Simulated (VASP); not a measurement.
## A slab model of a few sheets of CdBr2

Aim: model a few sheets of CdBr2 by a slab and find how far its highest filled level lies below the vacuum.

Program: VASP 6.6.1. Level of theory: LDA; plane waves and PAW (Br, Cd). Results are calculated unless marked as measured.

Most raw output is cut from this account.

### 1. Starting point

The cell holds 9 atoms: 6 Br and 3 Cd. Its edges and angles: a = 3.950 Å, b = 3.950 Å, c = 30.558 Å, α = 90.0°, β = 90.0°, γ = 120.0°. It derives from CdBr2. a few sheets cut from a layered arrangement of the crystal. Vacuum lies along c.

Structure file:

```
Br Cd
1.0
     3.95000    0.00000    0.00000
    -1.97500    3.42080    0.00000
     0.00000    0.00000   30.55833
Br Cd
6 3
Direct
  0.66667 0.33333 0.75457
  0.33333 0.66667 0.65274
  0.00000 0.00000 0.55091
  0.66667 0.33333 0.44909
  0.33333 0.66667 0.34726
  0.00000 0.00000 0.24543
  0.00000 0.00000 0.70365
  0.33333 0.66667 0.50000
  0.66667 0.33333 0.29635
```

### 2. Surface relaxation

All atoms relax at the fixed cell.

The input, INCAR:

```
SYSTEM = CdBr2
PREC = Normal
ENCUT = 300
EDIFF = 1E-05
NELM = 120
ISMEAR = 0
SIGMA = 0.05
LREAL = .FALSE.
ALGO = Fast
GGA = CA
NBANDS = 48
LORBIT = 11
LWAVE = .FALSE.
LCHARG = .FALSE.
KPAR = 4
IBRION = 2
NSW = 40
ISIF = 2
EDIFFG = -0.03
POTIM = 0.4
MAXMIX = 40
IDIPOL = 3
LDIPOL = .TRUE.
DIPOL = 0.5 0.5 0.5
```

The input, POSCAR:

```
CdBr2
1.0
    3.9500000000      0.0000000000      0.0000000000
   -1.9750000000      3.4208003450      0.0000000000
    0.0000000000      0.0000000000     30.5583333332
Br Cd
6 3
Direct
    0.6666666670      0.3333333330      0.7545677670
    0.3333333330      0.6666666670      0.6527406600
    0.0000000000      0.0000000000      0.5509135530
    0.6666666670      0.3333333330      0.4490864470
    0.3333333330      0.6666666670      0.3472593400
    0.0000000000      0.0000000000      0.2454322330
    0.0000000000      0.0000000000      0.7036542130
    0.3333333330      0.6666666670      0.5000000000
    0.6666666670      0.3333333330      0.2963457870
```

The input, KPOINTS:

```
Automatic mesh
0
Gamma
9 9 1
0 0 0
```

Potentials, in the order of the species: Br and Cd (LDA family, release 64).

Run with:

```
$ mpirun -np 4 vasp_std
```

Elapsed: 29 s, on 4 MPI ranks of Intel Xeon Platinum 8488C (Sapphire Rapids), shared host; peak memory 0.89 GiB; 1.9 min of CPU time.

The gap is read on the k-mesh alone, so it is an upper bound where the band edges lie off the mesh. The run keeps the 12 symmetry operations of its start, so it cannot find a distortion of lower symmetry.

Relaxation path:

| step | energy less that of the first step (eV) | largest force (eV/Å) |
| --- | --- | --- |
| 1 | 0.0000 | 0.1385 |
| 2 | -0.0028 | 0.1124 |
| 3 | -0.0069 | 0.0232 |

The atoms that moved most (Å):

| atom | dx | dy | dz | length |
| --- | --- | --- | --- | --- |
| Br1 | 0.000 | 0.000 | -0.021 | 0.021 |
| Br6 | 0.000 | 0.000 | 0.021 | 0.021 |
| Br4 | 0.000 | 0.000 | 0.016 | 0.016 |
| Br3 | 0.000 | 0.000 | -0.016 | 0.016 |
| Br2 | 0.000 | 0.000 | 0.016 | 0.016 |
| Br5 | 0.000 | 0.000 | -0.016 | 0.016 |

Final coordinates:

```xyz
9
Lattice="3.9500 0.0000 0.0000 -1.9750 3.4208 0.0000 0.0000 0.0000 30.5583" Properties=species:S:1:pos:R:3
Br    1.9750    1.1403   23.0370
Br    0.0000    2.2805   19.9628
Br    0.0000    0.0000   16.8188
Br    1.9750    1.1403   13.7395
Br    0.0000    2.2805   10.5955
Br    0.0000    0.0000    7.5214
Cd    0.0000    0.0000   21.5034
Cd    0.0000    2.2805   15.2792
Cd    1.9750    1.1403    9.0550
```

Numbers from this step:

```
electronic cycles              : 31
electrons                      : 78
free energy (TOTEN)            : -24.68 eV
Fermi energy                   : -2.610 eV
metallic                       : no
dipole moment                  : 0, 0, 0 e·Å
gap on the k-mesh              : 2.847 eV
least direct gap on the k-mesh : 2.847 eV
```

The run ended after 3 ionic steps, 0.007 eV below its first step, once the forces on the free atoms met EDIFFG = -0.03.

### 3. Vacuum level and density of states

A static run writes the electrostatic potential without exchange and correlation (LVHAR), which is flat in the vacuum and gives the level to count from. The dipole correction cancels the field that unlike faces would set up across the vacuum.

The input, INCAR:

```
SYSTEM = CdBr2
PREC = Normal
ENCUT = 300
EDIFF = 1E-06
NELM = 120
ISMEAR = 0
SIGMA = 0.05
LREAL = .FALSE.
ALGO = Fast
GGA = CA
NBANDS = 61
LORBIT = 11
LWAVE = .TRUE.
LCHARG = .TRUE.
IDIPOL = 3
LDIPOL = .TRUE.
DIPOL = 0.5 0.5 0.5
LVHAR = .TRUE.
LVACPOTAV = .TRUE.
LELF = .TRUE.
NEDOS = 1500
```

The input, POSCAR:

```
CdBr2
1.0
    3.9500000000      0.0000000000      0.0000000000
   -1.9750000000      3.4208003450      0.0000000000
    0.0000000000      0.0000000000     30.5583333332
Br Cd
6 3
Direct
    0.6666666670      0.3333333330      0.7538681228
    0.3333333330      0.6666666670      0.6532685701
    0.0000000000      0.0000000000      0.5503845604
    0.6666666670      0.3333333330      0.4496154396
    0.3333333330      0.6666666670      0.3467314299
    0.0000000000      0.0000000000      0.2461318772
    0.0000000000      0.0000000000      0.7036820796
    0.3333333330      0.6666666670      0.5000000000
    0.6666666670      0.3333333330      0.2963179204
```

KPOINTS is that of step 2.

The input, KPOINTS_OPT:

```
Line mode
14
Line-mode
Reciprocal
  0.00000000   0.00000000   0.00000000 GAMMA
  0.50000000   0.00000000   0.00000000 M

  0.50000000   0.00000000   0.00000000 M
  0.33333333   0.33333333   0.00000000 K

  0.33333333   0.33333333   0.00000000 K
  0.00000000   0.00000000   0.00000000 GAMMA
```

Run with:

```
$ mpirun -np 4 vasp_std
```

It took 56 s on 4 MPI ranks; peak memory 0.71 GiB; 3.5 min of CPU time.

This step gave:

```
electronic cycles                                 : 18
Fermi energy                                      : -2.642 eV
least gap on mesh and path                        : 2.846 eV
least direct gap on mesh and path                 : 2.847 eV
vacuum levels                                     : 4.422, 4.422 eV
ionisation potentials of the upper and lower face : 7.287, 7.287 eV
electron affinities of the upper and lower face   : 4.441, 4.441 eV
```

The electronic bands at the labelled points (eV, zero at the valence-band top; v1 is the highest filled band, c1 the lowest empty one):

```
          point     v4     v3     v2     v1    c1    c2    c3    c4
              Γ  -0.05  -0.05   0.00   0.00  2.85  3.29  3.81  5.08
0.46 of the way  -0.18  -0.15  -0.10  -0.02  4.11  4.18  4.23  5.79
              M  -0.29  -0.18  -0.08  -0.08  3.41  3.67  3.93  5.61
0.46 of the way  -0.46  -0.41  -0.24  -0.14  3.85  4.07  4.28  6.29
              K  -0.53  -0.47  -0.41  -0.41  4.41  4.41  4.41  6.98
0.46 of the way  -0.52  -0.43  -0.23  -0.02  4.28  4.37  4.44  6.61
              Γ  -0.05  -0.05   0.00   0.00  2.85  3.29  3.81  5.08
```

Of the projections kept (Br, Cd), the largest for each band there; the rest of the weight can lie on other orbitals:

| point | v4 | v3 | v2 | v1 | c1 | c2 | c3 | c4 |
| --- | --- | --- | --- | --- | --- | --- | --- | --- |
| Γ | Br 0.89 | Br 0.89 | Br 0.89 | Br 0.89 | Br 0.53 | Br 0.56 | Br 0.59 | Cd 0.53 |
| M | Br 0.89 | Br 0.89 | Br 0.89 | Br 0.90 | Cd 0.61 | Cd 0.59 | Cd 0.57 | Br 0.60 |
| K | Br 0.90 | Br 0.90 | Br 0.90 | Br 0.90 | Cd 0.52 | Cd 0.52 | Cd 0.52 | Br 0.58 |
| Γ | Br 0.89 | Br 0.89 | Br 0.89 | Br 0.89 | Br 0.53 | Br 0.56 | Br 0.59 | Cd 0.53 |

The density of states has structure finer than the step of the table below, so its rows give means over 0.5 eV, whole bins alone (the curve runs from -12.0 to 10.8 eV). Peaks (eV: height): total -6.92: 64.9, -6.66: 98.1, -3.69: 14.9, -0.08: 19.7, 4.23: 11.9, 8.44: 18.4; Br p -1.71: 8.04, -1.52: 7.09, -0.89: 6.55, -0.62: 9.97, -0.40: 11.6, -0.25: 12.0, -0.08: 12.6; Cd d -6.92: 57.5, -6.66: 90.5.

Density of states against energy, zero at the valence-band top; means over each step; values in states/eV/cell:

| energy (eV) | total | Br p | Cd d |
| --- | --- | --- | --- |
| -7.5 | 0 | 0 | 0 |
| -7.0 | 27.0 | 0.644 | 24.0 |
| -6.5 | 33.1 | 0.308 | 30.6 |
| -6.0 | 0 | 0 | 0 |
| -5.5 | 0 | 0 | 0 |
| -5.0 | 0 | 0 | 0 |
| -4.5 | 0 | 0 | 0 |
| -4.0 | 1.98 | 0.657 | 0.0869 |
| -3.5 | 9.37 | 3.15 | 0.295 |
| -3.0 | 3.48 | 1.49 | 0.0597 |
| -2.5 | 5.32 | 2.44 | 0.157 |
| -2.0 | 7.56 | 3.76 | 0.193 |
| -1.5 | 11.5 | 6.23 | 0.183 |
| -1.0 | 7.49 | 4.32 | 0.179 |
| -0.5 | 15.4 | 9.29 | 0.839 |
| 0.0 | 9.47 | 6.00 | 0.601 |
| 0.5 | 0 | 0 | 0 |
| 1.0 | 0 | 0 | 0 |
| 1.5 | 0 | 0 | 0 |
| 2.0 | 0 | 0 | 0 |
| 2.5 | 2.5e-4 | 3.1e-5 | 0 |
| 3.0 | 0.0588 | 0.00838 | 2.7e-4 |
| 3.5 | 1.45 | 0.284 | 0.00715 |
| 4.0 | 6.34 | 1.57 | 0.0286 |
| 4.5 | 4.12 | 1.18 | 0.0124 |
| 5.0 | 0.144 | 0.00146 | 0 |
| 5.5 | 1.48 | 0.0704 | 0.00313 |
| 6.0 | 3.10 | 0.184 | 0.00630 |
| 6.5 | 4.58 | 0.363 | 0.0122 |
| 7.0 | 5.02 | 0.426 | 0.0175 |
| 7.5 | 7.39 | 0.600 | 0.0871 |
| 8.0 | 9.40 | 0.736 | 0.141 |
| 8.5 | 12.7 | 1.08 | 0.201 |
| 9.0 | 9.66 | 0.821 | 0.236 |
| 9.5 | 9.50 | 0.896 | 0.225 |
| 10.0 | 8.46 | 1.07 | 0.153 |
| 10.5 | 7.99 | 0.619 | 0.152 |

The planar average of the electrostatic potential oscillates, so the rows of the table below give means over windows of 2.56 Å about each position, cut where the curve ends. Its maxima inside the range that stand out by 2 % of the span (Å: eV): 8.5: -0.299, 9.6: -0.261, 12.1: 6.59, 14.7: -0.262, 15.8: -0.262, 18.4: 6.59, 21.0: -0.261, 22.0: -0.299. Its minima: 7.6: -5.53, 9.1: -0.705, 10.5: -5.49, 13.9: -5.49, 15.3: -0.695, 16.7: -5.49, 20.1: -5.49, 21.5: -0.705, 22.9: -5.53.

Zero at the Fermi level. Table of planar average of the electrostatic potential by height; means over each step:

height (Å), planar average of the electrostatic potential (eV) and a bar from the least value:
```
     1.28       7.07 ##############################
     3.84       7.07 ##############################
     6.40       3.06 ################
     8.96      -1.64 
    11.52       1.92 ############
    14.08      -1.73 
    16.64      -1.34 #
    19.20       1.33 ##########
    21.76      -1.74 
    24.32       3.85 ###################
    26.88       7.07 ##############################
    29.44       7.07 ##############################
```

Density of states in the PAW spheres, an atom over height of the layer and energy from the Fermi level.

Values in states/eV, 22 rows by 9 columns, each cell a mean:
```
0.00 0.00 0.00 0.00 0.00 0.00 0.00 0.00 0.00
0.00 0.00 0.00 0.00 0.00 0.00 0.00 0.00 0.00
0.03 0.01 0.04 0.06 0.01 0.06 0.04 0.01 0.03
1.18 0.27 1.47 1.81 0.36 1.81 1.47 0.27 1.18
1.82 0.41 2.01 1.46 0.31 1.46 2.01 0.41 1.82
1.56 0.29 1.39 1.34 0.27 1.34 1.39 0.29 1.56
1.07 0.16 0.82 0.97 0.18 0.97 0.82 0.16 1.07
0.72 0.12 0.66 0.68 0.12 0.68 0.66 0.12 0.72
1.07 0.20 0.98 1.07 0.21 1.07 0.98 0.20 1.07
1.12 0.24 1.10 0.96 0.21 0.96 1.10 0.24 1.12
0.69 0.17 0.67 0.84 0.20 0.84 0.67 0.17 0.69
0.54 0.17 0.52 0.47 0.15 0.47 0.52 0.17 0.54
0.39 0.14 0.44 0.43 0.15 0.43 0.44 0.14 0.39
0.46 0.16 0.49 0.40 0.14 0.40 0.49 0.16 0.46
0.33 0.11 0.35 0.40 0.13 0.40 0.35 0.11 0.33
0.19 0.13 0.20 0.23 0.13 0.23 0.20 0.13 0.19
0.41 0.42 0.41 0.42 0.43 0.42 0.41 0.42 0.41
0.73 0.85 0.73 0.68 0.78 0.68 0.73 0.85 0.73
0.18 0.24 0.20 0.24 0.29 0.24 0.20 0.24 0.18
0.00 0.00 0.00 0.00 0.00 0.00 0.00 0.00 0.00
0.00 0.00 0.00 0.00 0.00 0.00 0.00 0.00 0.00
0.00 0.00 0.00 0.00 0.00 0.00 0.00 0.00 0.00
```
Columns: height of the layer (Å) from 7.5 to 23 (not evenly spaced); rows upwards: energy from the Fermi level (eV) from -4.9 to 0.5.

ELF in the ca plane at fractional y = 0.000, with atoms of Br and Cd within 0.2 Å of it. It is the smooth field of the valence electrons, not physical close to the nuclei.

Values, 6 rows by 16 columns, each cell a mean:
```
0.00 0.00 0.00 0.00 0.14 0.39 0.85 0.78 0.65 0.07 0.05 0.02 0.01 0.05 0.05 0.49
0.00 0.00 0.00 0.00 0.01 0.23 0.63 0.75 0.33 0.15 0.43 0.20 0.12 0.44 0.20 0.22
0.00 0.00 0.00 0.00 0.05 0.02 0.07 0.14 0.13 0.23 0.73 0.40 0.26 0.75 0.34 0.14
0.00 0.00 0.00 0.00 0.06 0.05 0.22 0.32 0.15 0.22 0.67 0.36 0.23 0.70 0.31 0.14
0.00 0.00 0.00 0.00 0.11 0.26 0.74 0.84 0.46 0.11 0.27 0.11 0.07 0.27 0.13 0.31
0.00 0.00 0.00 0.00 0.03 0.40 0.86 0.68 0.70 0.06 0.02 0.01 0.01 0.02 0.03 0.55
```
Columns run along c (16.0 Å, from fractional 0.01 to 0.53 of the cell), rows up along a (4.0 Å). Atoms in or near the plane, at fractional coordinates: Br at (0.25, 0.00).

Valence density in the ca plane at fractional y = 0.000, with atoms of Br and Cd within 0.2 Å of it. It is the smooth field of the valence electrons, not physical close to the nuclei.

Values in units of 1e-1 e/Å³, 6 rows by 16 columns, each cell a mean:
```
0.0 0.0 0.0 0.0 0.0 0.2 5.8 8.7 4.7 0.5 0.3 0.1 0.1 0.3 0.4 3.1
0.0 0.0 0.0 0.0 0.0 0.1 1.6 4.7 2.1 1.2 1.3 0.5 0.4 1.2 1.2 1.7
0.0 0.0 0.0 0.0 0.0 0.0 0.3 0.8 1.8 2.6 3.2 1.0 0.7 3.0 2.7 2.0
0.0 0.0 0.0 0.0 0.0 0.0 0.4 1.3 1.7 2.2 2.7 0.9 0.6 2.5 2.3 1.8
0.0 0.0 0.0 0.0 0.0 0.1 2.7 7.4 2.7 0.9 0.9 0.3 0.3 0.8 0.9 2.0
0.0 0.0 0.0 0.0 0.0 0.3 6.6 5.9 5.4 0.4 0.2 0.1 0.1 0.2 0.3 3.5
```
Columns run along c (16.0 Å, from fractional 0.01 to 0.53 of the cell), rows up along a (4.0 Å). Atoms in or near the plane, at fractional coordinates: Br at (0.25, 0.00).

Electrostatic potential energy in the ca plane at fractional y = 0.000, with atoms of Br and Cd within 0.2 Å of it. With pseudopotentials it is smooth inside the atoms' cores, unlike the true potential.

Ten even steps from '0' (-31 eV) to '9' (4 eV), each cell a mean:
```
99999999999999999710002799999999999999999985
99999999999999999851016899999999999999999988
99999999999999999988788888999999999999998888
99999999999999999999998888888899999988888888
99999999999999999999998777888889999988887778
99999999999999999999998877888899999988888778
99999999999999999998888888888999999998888888
99999999999999999985358899999999999999999988
99999999999999999830004899999999999999999987
99999999999999999700001799999999999999999984
```
Columns run along c (16.0 Å, from fractional 0.01 to 0.53 of the cell; values clipped at the 3rd and 97th percentile), rows up along a (4.0 Å). Atoms in or near the plane, at fractional coordinates: Br at (0.25, 0.00).

The map of layer states is cut here 0.5 eV above the Fermi level, so it leaves out the states above that, and it starts at -5 eV, leaving out a taller peak below that would set the scale.

The vacuum level lies 7.29 eV above the highest filled level at the upper face; both faces agree, as the slab has next to no dipole.

The program found no field-free point at its default tolerance, but its printed level agrees with the flat part of the planar average.

### 4. Tunnelling image, filled states within 1 eV

A partial density over this window, at constant height above the top atom, is the Tersoff-Hamann picture of a tunnelling image.

The input, INCAR:

```
SYSTEM = CdBr2
PREC = Normal
ENCUT = 300
EDIFF = 1E-05
NELM = 120
ISMEAR = 0
SIGMA = 0.05
LREAL = .FALSE.
ALGO = Fast
GGA = CA
NBANDS = 64
LWAVE = .FALSE.
LCHARG = .FALSE.
ISTART = 1
LPARD = .TRUE.
NBMOD = -2
EINT = -3.865 -2.845
LSEPB = .FALSE.
LSEPK = .FALSE.
```

POSCAR is that of step 3.

KPOINTS is that of step 3.

The run starts from files that an earlier step left in the folder.

Run with:

```
$ mpirun -np 4 vasp_std
```

Elapsed: 3.4 s, on 4 MPI ranks; 4.4 s of CPU time.

Local density of states in the window along a and b. Constant height, 2.5 Å above the top atom.

Values in units of 1e-3 e/Å³, 12 rows by 16 columns, each cell a mean:
```
0.2 0.2 0.2 0.3 0.3 0.4 0.4 0.4 0.4 0.4 0.3 0.3 0.2 0.2 0.2 0.2
0.2 0.2 0.2 0.2 0.3 0.3 0.3 0.3 0.3 0.3 0.2 0.2 0.2 0.2 0.2 0.2
0.3 0.3 0.2 0.2 0.2 0.2 0.2 0.2 0.2 0.2 0.2 0.3 0.3 0.3 0.3 0.3
0.4 0.3 0.3 0.2 0.2 0.2 0.2 0.2 0.2 0.3 0.4 0.4 0.5 0.5 0.5 0.4
0.5 0.4 0.3 0.2 0.2 0.2 0.2 0.3 0.3 0.4 0.6 0.7 0.7 0.7 0.7 0.6
0.5 0.4 0.3 0.2 0.2 0.2 0.3 0.4 0.5 0.7 0.8 0.9 1.0 0.9 0.8 0.7
0.5 0.4 0.3 0.2 0.2 0.3 0.4 0.6 0.8 1.0 1.1 1.2 1.2 1.1 0.9 0.7
0.4 0.3 0.2 0.2 0.3 0.4 0.6 0.8 1.0 1.2 1.3 1.3 1.2 1.0 0.8 0.6
0.3 0.3 0.2 0.3 0.3 0.5 0.7 0.9 1.1 1.2 1.3 1.2 1.1 0.9 0.7 0.5
0.2 0.2 0.2 0.3 0.4 0.5 0.7 0.9 1.1 1.1 1.1 1.0 0.8 0.7 0.5 0.3
0.2 0.2 0.2 0.3 0.4 0.5 0.7 0.8 0.9 0.9 0.8 0.7 0.6 0.4 0.3 0.2
0.2 0.2 0.2 0.3 0.4 0.5 0.6 0.6 0.6 0.6 0.5 0.5 0.4 0.3 0.2 0.2
```
Columns: along a (fractional) from 0 to 0.972; rows upwards: along b (fractional) from 0 to 0.972.

Partial charge density in the ca plane at fractional y = 0.000, with atoms of Br and Cd within 0.2 Å of it. It is the smooth field of the valence electrons, not physical close to the nuclei.

Ten even steps from '0' (-0.25 Å⁻³) to '9' (0.39 Å⁻³), each cell a mean:
```
33333333333333344697389644334443333344333457
33333333333333344578886544444444334444443445
33333333333333344455654444444444444444444444
33333333333333334444444434445544444445444444
33333333333333333444443334455554444455544433
33333333333333333444444334455544444455544434
33333333333333334444544444444444444444444444
33333333333333344467775444444444444444444445
33333333333333344688798544344443333444433446
33333333333333444695069644333333333333333458
```
Columns run along c (16.0 Å, from fractional 0.01 to 0.53 of the cell), rows up along a (4.0 Å). Atoms in or near the plane, at fractional coordinates: Br at (0.25, 0.00).

Shared out to the nearest atoms, the partial charge density (by size) has 92 % on Br; its largest share on one atom is 15 % (Br6), and it takes 6 of the 9 atoms to pass 80 %.

Between its 5th and 95th percentile the partial density varies by a factor of 6.4, which sets the contrast of the image.

### 5. Tunnelling image, empty states within 1 eV

INCAR: that of step 4 with these lines changed.

```diff
@@ -16,3 +16,3 @@
 NBMOD = -2
-EINT = -3.865 -2.845
+EINT = -0.039 0.981
 LSEPB = .FALSE.
```

POSCAR is that of step 4.

KPOINTS is that of step 4.

The run starts from files that an earlier step left in the folder.

Run with:

```
$ mpirun -np 4 vasp_std
```

Wall time 3.2 s (4 MPI ranks).

Local density of states in the window along a and b. Constant height, 2.5 Å above the top atom.

Values in units of 1e-4 e/Å³, 12 rows by 16 columns, each cell a mean:
```
1.3 1.3 1.4 1.4 1.5 1.6 1.6 1.7 1.7 1.6 1.6 1.5 1.4 1.3 1.3 1.3
1.4 1.4 1.4 1.5 1.5 1.6 1.6 1.6 1.6 1.5 1.5 1.4 1.4 1.4 1.3 1.3
1.5 1.5 1.5 1.5 1.5 1.6 1.6 1.6 1.5 1.5 1.5 1.5 1.5 1.4 1.4 1.4
1.6 1.6 1.6 1.6 1.6 1.6 1.6 1.6 1.6 1.6 1.6 1.6 1.6 1.6 1.6 1.6
1.7 1.6 1.6 1.6 1.6 1.6 1.6 1.6 1.6 1.7 1.7 1.7 1.7 1.7 1.7 1.7
1.7 1.6 1.6 1.6 1.5 1.6 1.6 1.7 1.7 1.8 1.8 1.8 1.8 1.8 1.8 1.8
1.7 1.6 1.6 1.5 1.5 1.6 1.6 1.7 1.8 1.9 1.9 1.9 1.9 1.9 1.8 1.8
1.6 1.5 1.5 1.5 1.5 1.6 1.7 1.8 1.9 1.9 1.9 1.9 1.9 1.9 1.8 1.7
1.5 1.4 1.4 1.5 1.5 1.6 1.7 1.8 1.9 1.9 1.9 1.9 1.9 1.8 1.7 1.6
1.4 1.4 1.4 1.4 1.5 1.6 1.7 1.8 1.9 1.9 1.9 1.8 1.8 1.7 1.6 1.5
1.3 1.3 1.3 1.4 1.5 1.6 1.7 1.8 1.8 1.8 1.8 1.7 1.6 1.5 1.4 1.4
1.3 1.3 1.3 1.4 1.5 1.6 1.7 1.7 1.7 1.7 1.7 1.6 1.5 1.4 1.3 1.3
```
Columns: along a (fractional) from 0 to 0.972; rows upwards: along b (fractional) from 0 to 0.972.

Partial charge density in the ca plane at fractional y = 0.000, with atoms of Br and Cd within 0.2 Å of it. It is the smooth field of the valence electrons, not physical close to the nuclei.

Ten even steps from '0' (-0.17 × 1e-2 Å⁻³) to '9' (2.01 × 1e-2 Å⁻³), each cell a mean:
```
00000000000000011121398201111111111111111013
00000000000000011123452111111111111111111111
00000000000000011122211122111111111111112221
00000000000000011111112343211111111111112332
00000000000000001111123454211111111111113443
00000000000000001111113444211111111111113443
00000000000000011111111233211111111111112322
00000000000000011123321111111111111111111111
00000000000000011123575111111111111111111112
00000000000000011110199310111111111111110014
```
Columns run along c (16.0 Å, from fractional 0.01 to 0.53 of the cell), rows up along a (4.0 Å). Atoms in or near the plane, at fractional coordinates: Br at (0.25, 0.00).

Shared out to the nearest atoms, the partial charge density (by size) has 56 % on Br; its largest share on one atom is 15 % (Cd7), and it takes 7 of the 9 atoms to pass 80 %.

Between its 5th and 95th percentile the partial density varies by a factor of 1.4, which sets the contrast of the image.

### 6. Derived quantities

This step: slab, LDA; plane waves and PAW (VASP 6.6.1).

No new run; the numbers come from the runs before.

Numbers from this step:

```yaml
ionisation_potential_at_the_upper_face: 7.287 eV
```

### 7. What came out

| Quantity | Value |
| --- | --- |
| ionisation potential of the clean slab | 7.29 eV |

**Reading.** The ionisation potential is 7.29 eV at both faces. The atom that ends on top (Br) moved inwards by 0.02 Å, counted from the mean of all atoms. Semilocal band edges put the ionisation potential too low and the gap too small. The cell in the plane was kept as given and was not relaxed here. The slab has a gap, so the level below the vacuum is counted from the highest filled level.

[Lines on the potential files, build, host, timing and source positions are cut from VASP's logs without a mark.]

[Logs are printed without paths, hosts, clocks, repeated set-up lines and the standing remarks that a program may print on its own settings, such as how far it seeks lower states.]

[Hosts, paths, dates, database ids (printed as entryN), source tags and the programs' standing remarks are cut or masked in the printed files.]

[Runs that stopped without an error message from VASP are left out.]

[In band tables of VASP the shares of atoms and orbitals are scaled to a sum of 1 inside the atoms' spheres.]
